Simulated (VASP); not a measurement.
# LaTl (P1) in VASP: single point with PBEsol

Aim: the single point of LaTl with PBEsol.

All numbers are computed with VASP 6.6.1; they aren't measurements. Logs are shortened: lines on timing, memory, paths and dates and some standing lists are left out, and cuts for length are marked.

### 1 The cell of the first run

The typed cell holds 2 atoms: a = 4.041 Å, b = 3.934 Å, c = 3.773 Å, α = 91.71°, β = 88.18°, γ = 89.14°.

### 2 Single point, PBEsol

Input file INCAR:

```
SYSTEM = LaTl
ALGO = Normal
EDIFF = 1E-6
ENCUT = 500
GGA = PS
GGA_COMPAT = .FALSE.
ISIF = 2
ISMEAR = -1
LASPH = .TRUE.
LCHARG = .FALSE.
LMAXMIX = 6
LREAL = .FALSE.
LWAVE = .FALSE.
NBANDS = 19
NELM = 200
PREC = Accurate
SIGMA = 0.1
```

Input file KPOINTS:

```
k-points
0
G
  5 5 5
  0 0 0
```

Input file POSCAR:

```
LaTl
1.0
    4.0400100000      0.0304600000      0.0623200000
    0.0304600000      3.9338900000     -0.0578200000
    0.0623200000     -0.0578200000      3.7717700000
La Tl
1 1
Direct
    0.0149400000      0.0120900000      0.0181700000
    0.4928600000      0.4935800000      0.4655800000
```

Potentials or basis: VASP PAW PBE potentials, release 64 (La, Tl_d).

Launch:

```bash
$ cat potpaw_PBE.64/La/POTCAR potpaw_PBE.64/Tl_d/POTCAR > POTCAR
$ mpirun -np 1 vasp_std > vasp.out
```

OUTCAR:

```text
SYSTEM = LaTl
   EDIFF = 1E-6
   ENCUT = 500
   GGA = PS
   ISIF = 2
   ISMEAR = -1
   LASPH = .TRUE.
   LREAL = .FALSE.
   NELM = 200
   PREC = Accurate

 ion  position               nearest neighbor table
   1  0.015  0.012  0.018-   2 3.21   2 3.22   2 3.32   2 3.40   2 3.41   2 3.43   2 3.58   2 3.62

   2  0.493  0.494  0.466-   1 3.21   1 3.22   1 3.32   1 3.40   1 3.41   1 3.43   1 3.58   1 3.62

  LATTYP: Found a triclinic cell.
 ALAT       =     5.3689804782
 B/A-ratio  =     0.7026898167
 C/A-ratio  =     1.0582964540
 COS(alpha) =     0.0019324920
 COS(beta)  =     0.5166282481
 COS(gamma) =     0.6807876884

  Lattice vectors:

 A1 = (   0.0927800000,   3.8760700000,   3.7139500000)
 A2 = (   0.0623200000,  -0.0578200000,   3.7717700000)
 A3 = (   4.0704700000,   3.9643500000,   0.0045000000)

Analysis of symmetry for initial positions (statically):
=====================================================================
 Subroutine PRICEL returns:
 Original cell was already a primitive cell.

 Routine SETGRP: Setting up the symmetry group for a
 triclinic supercell.

 Subroutine GETGRP returns: Found  1 space group operations
 (whereof  1 operations were pure point group operations)
 out of a pool of  2 trial point group operations.

The static configuration has the point symmetry C_1 .

Analysis of symmetry for dynamics (positions and initial velocities):
=====================================================================
 Subroutine PRICEL returns:
 Original cell was already a primitive cell.

 Routine SETGRP: Setting up the symmetry group for a
 triclinic supercell.

 Subroutine GETGRP returns: Found  1 space group operations
 (whereof  1 operations were pure point group operations)
 out of a pool of  2 trial point group operations.

The dynamic configuration has the point symmetry C_1 .

 Subroutine INISYM returns: Found  1 space group operations
 (whereof  1 operations are pure point group operations),
 and found     1 'primitive' translations

----------------------------------------------------------------------------------------

                                     Primitive cell

  volume of cell :      59.9121

  direct lattice vectors                    reciprocal lattice vectors
[... 80 lines left out ...]
   ICHARG =      2    charge: 1-file 2-atom 10-const
   ISPIN  =      1    spin polarized calculation?
   LNONCOLLINEAR =      F non collinear calculations
   LSORBIT =      F    spin-orbit coupling
   LASPH  =      T    aspherical Exc in radial PAW
   ENCUT  =  500.0 eV  36.75 Ry    6.06 a.u.   7.37  7.17  6.88*2*pi/ulx,y,z
   NELM   =    200;   NELMIN=  2; NELMDL= -5     # of ELM steps
   EDIFF  = 0.1E-05   stopping-criterion for ELM
   LREAL  =      F    real-space projection
   EDIFFG = 0.1E-04   stopping-criterion for IOM
   NSW    =      0    number of steps for IOM
   IBRION =     -1    ionic relax: 0-MD 1-quasi-New 2-CG
   NFREE  =      0    steps in history (QN), initial steepest desc. (CG)
   ISIF   =      2    stress and relaxation
   ISYM   =      2    0-nonsym 1-usesym 2-fastsym
   POTIM  = 0.5000    time-step for ionic-motion
   TEBEG  =    0.0;   TEEND  =   0.0 temperature during run
   PSTRESS=    0.0 pullay stress
   NELECT =      24.0000    total number of electrons
   NUPDOWN=      -1.0000    fix difference up-down
   EMIN   =  10.00;   EMAX   =-10.00  energy-range for DOS
   EFERMI =   0.00;   METHOD = LEGACY
   ISMEAR =    -1;   SIGMA  =   0.10  broadening in eV -4-tet -1-fermi 0-gaus
   EFERMI_NEDOS =   21; number of points for ismear=-14 and -15
   IALGO  =     38    algorithm
   IMIX   =      4    mixing-type and parameters
     AMIX     =   0.40;   BMIX     =  1.00
     AMIX_MAG =   1.60;   BMIX_MAG =  1.00
  volume/ion in A,a.u.               =      29.96       202.15
  Fermi-wavevector in a.u.,A,eV,Ry     =   1.206814  2.280549 19.815538  1.456401
  Thomas-Fermi vector in A             =   2.342471
   LORBIT       =      0    0 simple, 1 ext, 2 COOP (PROOUT), +10 PAW based schemes
   GGA     = PS    functional components
   LHFCALC =     F    Hartree Fock is set to
   AEXX    =    0.0000 exact exchange contribution
   IVDW    =     0    specifies the selected vdW correction
   LEPSILON=     F    determine dielectric tensor
   LRPA    =     F    only Hartree local field effects (RPA)
 non-spin polarized calculation
  energy-cutoff  :      500.00
  volume of cell :       59.91
 maximum number of plane-waves:      1532
 NGX is ok and might be reduce to    30
   NGX = 15   NGY = 15   NGZ = 13

 number of electron      24.0000000 magnetization

 Free energy of the ion-electron system (eV)
  ---------------------------------------------------
  ext. energy  EPLUGINS =         0.00000000
  ---------------------------------------------------
  free energy    TOTEN  =        -8.86821608 eV

  energy without entropy =       -8.81581938  energy(sigma->0) =       -8.84201773

 E-fermi :   8.1455     XC(G=0): -10.3990

 val. band max:        8.1327182402   @ k =   0.2000  -0.0000   0.4000
 cond. band min:       8.1519006771   @ k =  -0.4000   0.0000   0.2000
 fundamental gap:      0.0191824369
 Fermi energy:         8.1455021616

 k-point     1 :       0.0000    0.0000    0.0000
  band No.  band energies     occupation
      1     -24.7785      2.00000
      2      -8.3372      2.00000
      3      -8.2780      2.00000
      4      -8.1629      2.00000
      5      -3.3471      2.00000
      6      -3.3157      2.00000
[... 505 lines left out ...]
      6      -3.2016      2.00000
[... 11 lines left out ...]
     18      10.1238      0.00000
     19      10.1511      0.00000

 [... further k-points ...]

------------------------ aborting loop because EDIFF is reached ----------------------------------------

  FORCE on cell =-STRESS in cart. coord.  units (eV):
  Direction    XX          YY          ZZ          XY          YZ          ZX
  --------------------------------------------------------------------------------------
  -------------------------------------------------------------------------------------
  Total        0.1894736      0.3413986      0.4485548     -0.2011095      0.4414149     -0.2435466
  in kB        5.0669297      9.1297325     11.9953182     -5.3781004     11.8043821     -6.5129597
  external PRESSURE =       8.7306601 kB  Pullay stress =       0.0000000 kB

 VOLUME and BASIS-vectors are now :
 -----------------------------------------------------------------------------
  energy-cutoff  :      500.00
  volume of cell :       59.91
      direct lattice vectors                 reciprocal lattice vectors
     4.040010000  0.030460000  0.062320000     0.247602627 -0.001977756 -0.004121394
     0.030460000  3.933890000 -0.057820000    -0.001977756  0.254274398  0.003930621
     0.062320000 -0.057820000  3.771770000    -0.004121394  0.003930621  0.265255865

 POSITION                                       TOTAL-FORCE (eV/Angst)
 -----------------------------------------------------------------------------------
      0.06186      0.04697      0.06877        -0.131331     -0.200571     -0.411463
      2.03521      1.92978      1.75824         0.131331      0.200571      0.411463
 -----------------------------------------------------------------------------------
    total drift:                                0.000176      0.000378      0.000003

  FREE ENERGIE OF THE ION-ELECTRON SYSTEM (eV)
  ---------------------------------------------------
  free  energy   TOTEN  =        -8.8682160823 eV

  energy  without entropy=       -8.8158193780  energy(sigma->0) =       -8.84201773
```

stdout:

```text
POSCAR found type information on POSCAR LaTl
 POSCAR found :  2 types and       2 ions
 scaLAPACK will be used
 -----------------------------------------------------------------------------
|                                                                             |
|                                                                             |
|     You enforced a specific xc type in the INCAR file but a different       |
|     I HOPE YOU KNOW WHAT YOU ARE DOING!                                     |
|                                                                             |
 -----------------------------------------------------------------------------

 LDA part: xc-table for (Slater+PW92), standard interpolation
 POSCAR, INCAR and KPOINTS ok, starting setup
 FFT: planning ... GRIDC
 FFT: planning ... GRID_SOFT
 FFT: planning ... GRID
 WAVECAR not read
 entering main loop
```

Wall time 2.1 min (1 thread of Intel Xeon 8481C, shared host); peak memory 0.23 GiB.

Results:

| Property | Result |
| --- | --- |
| Free energy | -8.8682 eV |
| Pressure | 0.9 GPa |
| Largest force | 0.476 eV/Å |
| Band gap on the k mesh | zero (bands 12 and 13 overlap by 1.30 eV) |

Forces on the atoms (eV/Å):
```
La  -0.131 -0.201 -0.411
Tl   0.131  0.201  0.411
```

Caveat: the PAW data sets were made with another functional, which shifts forces and pressure a little; spin-orbit coupling is left out, which moves the levels of the heavy elements.
